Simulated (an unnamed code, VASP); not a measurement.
## Cross-check of SiO2 (Stishovite) between VASP and the unnamed code

One calculation is typed for both programs; each brings its own data sets. How far apart do they land? The cell is taken from a series of runs on this material, whose earlier steps may have relaxed, scaled, displaced or heated it; both programs get it as it stands.

Main program and level: unnamed-code development build; plane waves, with VASP 6.6.1 beside it; PBE0.

## 1. Set-up

Symmetry: P4_2/mnm, No. 136, tetragonal system. The conventional cell has a = 4.177 Å, b = 4.177 Å, c = 2.665 Å, α = 90.00°, β = 90.00°, γ = 90.00°. Nearest to Si lie 6 O at 1.76 to 1.80 Å. Nearest to O lie 3 Si at 1.76 to 1.80 Å. Farther neighbours and most contacts between anions are not listed.

## 2. VASP: single point, PBE0

With cell and atoms fixed, the geometry can't cause a difference; cores, projectors, grids and the points listed under the comparison can.

Lines of VASP's logs that name or quote its potential files are left out.

The run reads the wave functions of an earlier VASP run, which isn't shown here.

INCAR reads:

```
SYSTEM = SiO2
PREC = Accurate
ENCUT = 520
EDIFF = 1E-06
NELM = 100
ISMEAR = 0
SIGMA = 0.01
LREAL = .FALSE.
ALGO = Normal
LHFCALC = .TRUE.
AEXX = 0.25
GGA = PE
LASPH = .TRUE.
NBANDS = 22
PRECFOCK = Fast
LORBIT = 11
LWAVE = .FALSE.
LCHARG = .FALSE.
KPAR = 8
ISIF = 2
```

POSCAR reads:

```
SiO2
1.0
    4.1773000000      0.0000000000      0.0000000000
    0.0000000000      4.1773000000      0.0000000000
    0.0000000000      0.0000000000      2.6652000000
Si O
2 4
Direct
    0.5000000000      0.5000000000      0.5000000000
    0.0000000000      0.0000000000      0.0000000000
    0.8054940738      0.1945059262      0.5000000000
    0.6945059262      0.6945059262      0.0000000000
    0.1945059262      0.8054940738      0.5000000000
    0.3054940738      0.3054940738      0.0000000000
```

KPOINTS reads:

```
Automatic mesh
0
Gamma
4 4 5
0 0 0
```

Potentials, in the order of the species: Si and O (PBE family, release 64).

On the command line:

```
$ mpirun -np 8 vasp_std
```

Numbers of over 12 decimals in the logs are rounded to 6 here.

The program printed:

```text
[banner, memory and clock lines left out]
running    8 mpi-ranks, on    1 nodes
 distrk:  each k-point on    1 cores,    8 groups
 distr:  one band on    1 cores,    1 groups

 POSCAR found type information on POSCAR SiO
 POSCAR found :  2 types and       6 ions
|                                                                             |
|           W    W    AA    RRRRR   N    N  II  N    N   GGGG   !!!           |
|           W    W   A  A   R    R  NN   N  II  NN   N  G    G  !!!           |
|           W    W  A    A  R    R  N N  N  II  N N  N  G       !!!           |
|           W WW W  AAAAAA  RRRRR   N  N N  II  N  N N  G  GGG   !            |
|           WW  WW  A    A  R   R   N   NN  II  N   NN  G    G                |
|           W    W  A    A  R    R  N    N  II  N    N   GGGG   !!!           |
|                                                                             |
|     For optimal performance we recommend to set                             |
|       NCORE = 2 up to number-of-cores-per-socket                            |
|     NCORE specifies how many cores store one orbital (NPAR=cpu/NCORE).      |
|     This setting can greatly improve the performance of VASP for DFT.       |
|     The default, NCORE=1 might be grossly inefficient on modern             |
|     multi-core architectures or massively parallel machines. Do your        |
|     Unfortunately you need to use the default for GW and RPA                |
|     calculations (for HF NCORE is supported but not extensively tested      |
|     yet).                                                                   |
|                                                                             |

 LDA part: xc-table for (Slater+PW92), standard interpolation
 found WAVECAR, reading the header
 POSCAR, INCAR and KPOINTS ok, starting setup
 FFT: planning ... GRIDC
 FFT: planning ... GRID_SOFT
 FFT: planning ... GRID
 reading WAVECAR
 the WAVECAR file was read successfully
 initial charge from wavefunction
 entering main loop
       N       E                     dE             d eps       ncg     rms          rms(c)
DAV:   1    -0.605235714641E+02   -0.60524E+02   -0.91892E-01   870   0.801E+00    0.395E+00
DAV:   2    -0.605320201222E+02   -0.84487E-02   -0.28917E-02   960   0.121E+00    0.301E+00
DAV:   3    -0.605290104175E+02    0.30097E-02   -0.20571E-03   960   0.301E-01    0.178E+00
DAV:   4    -0.605282627995E+02    0.74762E-03   -0.85192E-04   948   0.180E-01    0.100E+00
DAV:   5    -0.605280595426E+02    0.20326E-03   -0.14835E-04   942   0.851E-02    0.555E-01
DAV:   6    -0.605279916826E+02    0.67860E-04   -0.42368E-05   948   0.529E-02    0.312E-01
DAV:   7    -0.605279717718E+02    0.19911E-04   -0.13475E-05   936   0.314E-02    0.175E-01
DAV:   8    -0.605279659231E+02    0.58487E-05   -0.33359E-06   954   0.158E-02    0.979E-02
DAV:   9    -0.605279642087E+02    0.17144E-05   -0.89288E-07   642   0.826E-03    0.557E-02
DAV:  10    -0.605279637644E+02    0.44428E-06   -0.38175E-07   504   0.554E-03
   1 F= -.60527964E+02 E0= -.60527964E+02  d E =-.460199E-99
```

Hardware: 8 MPI ranks of AMD EPYC 9R45 (Zen 5), shared host.

From OUTCAR (step 2):

```text
ion  position               nearest neighbor table
   1  0.500  0.500  0.500-   4 1.76   6 1.76   4 1.76   6 1.76   5 1.80   3 1.80
   2  0.000  0.000  0.000-   3 1.76   5 1.76   3 1.76   5 1.76   4 1.80   6 1.80
   3  0.805  0.195  0.500-   2 1.76   2 1.76   1 1.80
   4  0.695  0.695  0.000-   1 1.76   1 1.76   2 1.80
   5  0.195  0.805  0.500-   2 1.76   2 1.76   1 1.80
   6  0.305  0.305  0.000-   1 1.76   1 1.76   2 1.80

  LATTYP: Found a simple tetragonal cell.
 ALAT       =     4.1773000000
 C/A-ratio  =     0.6380197735

 Subroutine GETGRP returns: Found 16 space group operations
 (whereof  8 operations were pure point group operations)

The static configuration has the point symmetry D_2h.
 The point group associated with its full space group is D_4h.

 Found     18 irreducible k-points:

   k-points           NKPTS =     18   k-points in BZ     NKDIM =     80   number of bands    NBANDS=     22

   dimension x,y,z NGX =    32 NGY =   32 NGZ =   20
   dimension x,y,z NGXF=    64 NGYF=   64 NGZF=   40

   ENCUT  =  520.0 eV  38.22 Ry    6.18 a.u.   7.77  7.77  4.96*2*pi/ulx,y,z

   NELECT =      32.0000    total number of electrons

 k-points in reciprocal lattice and weights: Automatic mesh
   0.00000000  0.00000000  0.00000000       0.013
   0.25000000  0.00000000  0.00000000       0.050
   0.50000000  0.00000000  0.00000000       0.025
   0.25000000  0.25000000  0.00000000       0.050
   0.50000000  0.25000000  0.00000000       0.050
   0.50000000  0.50000000  0.00000000       0.013
   0.00000000  0.00000000  0.20000000       0.025
   0.25000000  0.00000000  0.20000000       0.100
   0.50000000  0.00000000  0.20000000       0.050
[...]
0.50000000  0.25000000  0.40000000       0.100
   0.50000000  0.50000000  0.40000000       0.025

  exchange ACFDT corr.  =         0.00000000  see jH, gK, PRB 81, 115126

 average (electrostatic) potential at core
       1 -77.2511       2 -77.2511       3 -60.1760       4 -60.1760       5 -60.1760
       6 -60.1760

 E-fermi :   6.6175

 k-point     1 :       0.0000    0.0000    0.0000
  band No.  band energies     occupation
    ...
     12       3.3851      2.00000
     13       4.0678      2.00000
     14       5.6386      2.00000
     15       5.6386      2.00000
     16       6.4695      2.00000
     17      14.9724      0.00000
     18      16.0230      0.00000
     19      17.8700      0.00000
     20      17.8700      0.00000
     21      20.3906      0.00000
    ...

 k-point     2 :       0.2500    0.0000    0.0000
  band No.  band energies     occupation
    ...
     12       3.5337      2.00000
     13       4.1065      2.00000
     14       4.3549      2.00000
     15       5.5182      2.00000
     16       5.9943      2.00000
     17      15.8929      0.00000
     18      16.5902      0.00000
     19      18.0629      0.00000
     20      18.0763      0.00000
     21      21.0838      0.00000
    ...

 k-point     3 :       0.5000    0.0000    0.0000
  band No.  band energies     occupation
    ...
     12       2.4053      2.00000
     13       3.8717      2.00000
     14       3.8717      2.00000
     15       5.3860      2.00000
     16       5.3860      2.00000
     17      17.2214      0.00000
     18      17.2214      0.00000
     19      18.4841      0.00000
     20      18.4841      0.00000
     21      20.5438      0.00000
    ...

  Total       -0.2282176     -0.2282176     -0.0912325      0.0000000      0.0000000      0.0000000
  in kB       -7.8621002     -7.8621002     -3.1429609      0.0000000      0.0000000      0.0000000
  external PRESSURE =      -6.2890538 kB  Pullay stress =       0.0000000 kB

  energy-cutoff  :      520.00
  volume of cell :       46.51
      direct lattice vectors                 reciprocal lattice vectors
     4.177300000  0.000000000  0.000000000     0.239389079  0.000000000  0.000000000
     0.000000000  4.177300000  0.000000000     0.000000000  0.239389079  0.000000000
     0.000000000  0.000000000  2.665200000     0.000000000  0.000000000  0.375206363

 POSITION                                       TOTAL-FORCE (eV/Angst)
 -----------------------------------------------------------------------------------
      2.08865      2.08865      1.33260         0.000000     -0.000000      0.000000
      0.00000      0.00000      0.00000         0.000000     -0.000000      0.000000
      3.36479      0.81251      1.33260         0.089301     -0.089301      0.000000
      2.90116      2.90116      0.00000        -0.089301     -0.089301      0.000000
      0.81251      3.36479      1.33260        -0.089301      0.089301      0.000000
      1.27614      1.27614      0.00000         0.089301      0.089301      0.000000
 -----------------------------------------------------------------------------------
    total drift:                                0.000000     -0.000000      0.000000

  FREE ENERGIE OF THE ION-ELECTRON SYSTEM (eV)
  ---------------------------------------------------
  free  energy   TOTEN  =       -60.5279637644 eV

  energy  without entropy=      -60.5279637644  energy(sigma->0) =      -60.52796376

 total charge
# of ion       s       p       d       tot
------------------------------------------
    1        0.587   0.879   0.000   1.466
    2        0.587   0.879   0.000   1.466
    3        1.556   3.720   0.000   5.276
    4        1.556   3.720   0.000   5.276
    5        1.556   3.720   0.000   5.276
    6        1.556   3.720   0.000   5.276
--------------------------------------------------
tot          7.398  16.636   0.000  24.033

[... 3 further parts left out ...]
```

The run ends at a pressure of -0.63 GPa, with forces up to 0.13 eV/Å.

(Part 1 of 2 ends here.)

[Lines on the potential files, build, host, timing and source positions are cut from VASP's logs without a mark.]

[Logs are printed without paths, hosts, clocks, repeated set-up lines and the standing remarks that a program may print on its own settings, such as how far it seeks lower states.]

[Hosts, paths, dates, database ids (printed as entryN), source tags and the programs' standing remarks are cut or masked in the printed files.]

[VASP runs that did not converge can be left out without a line of their own.]
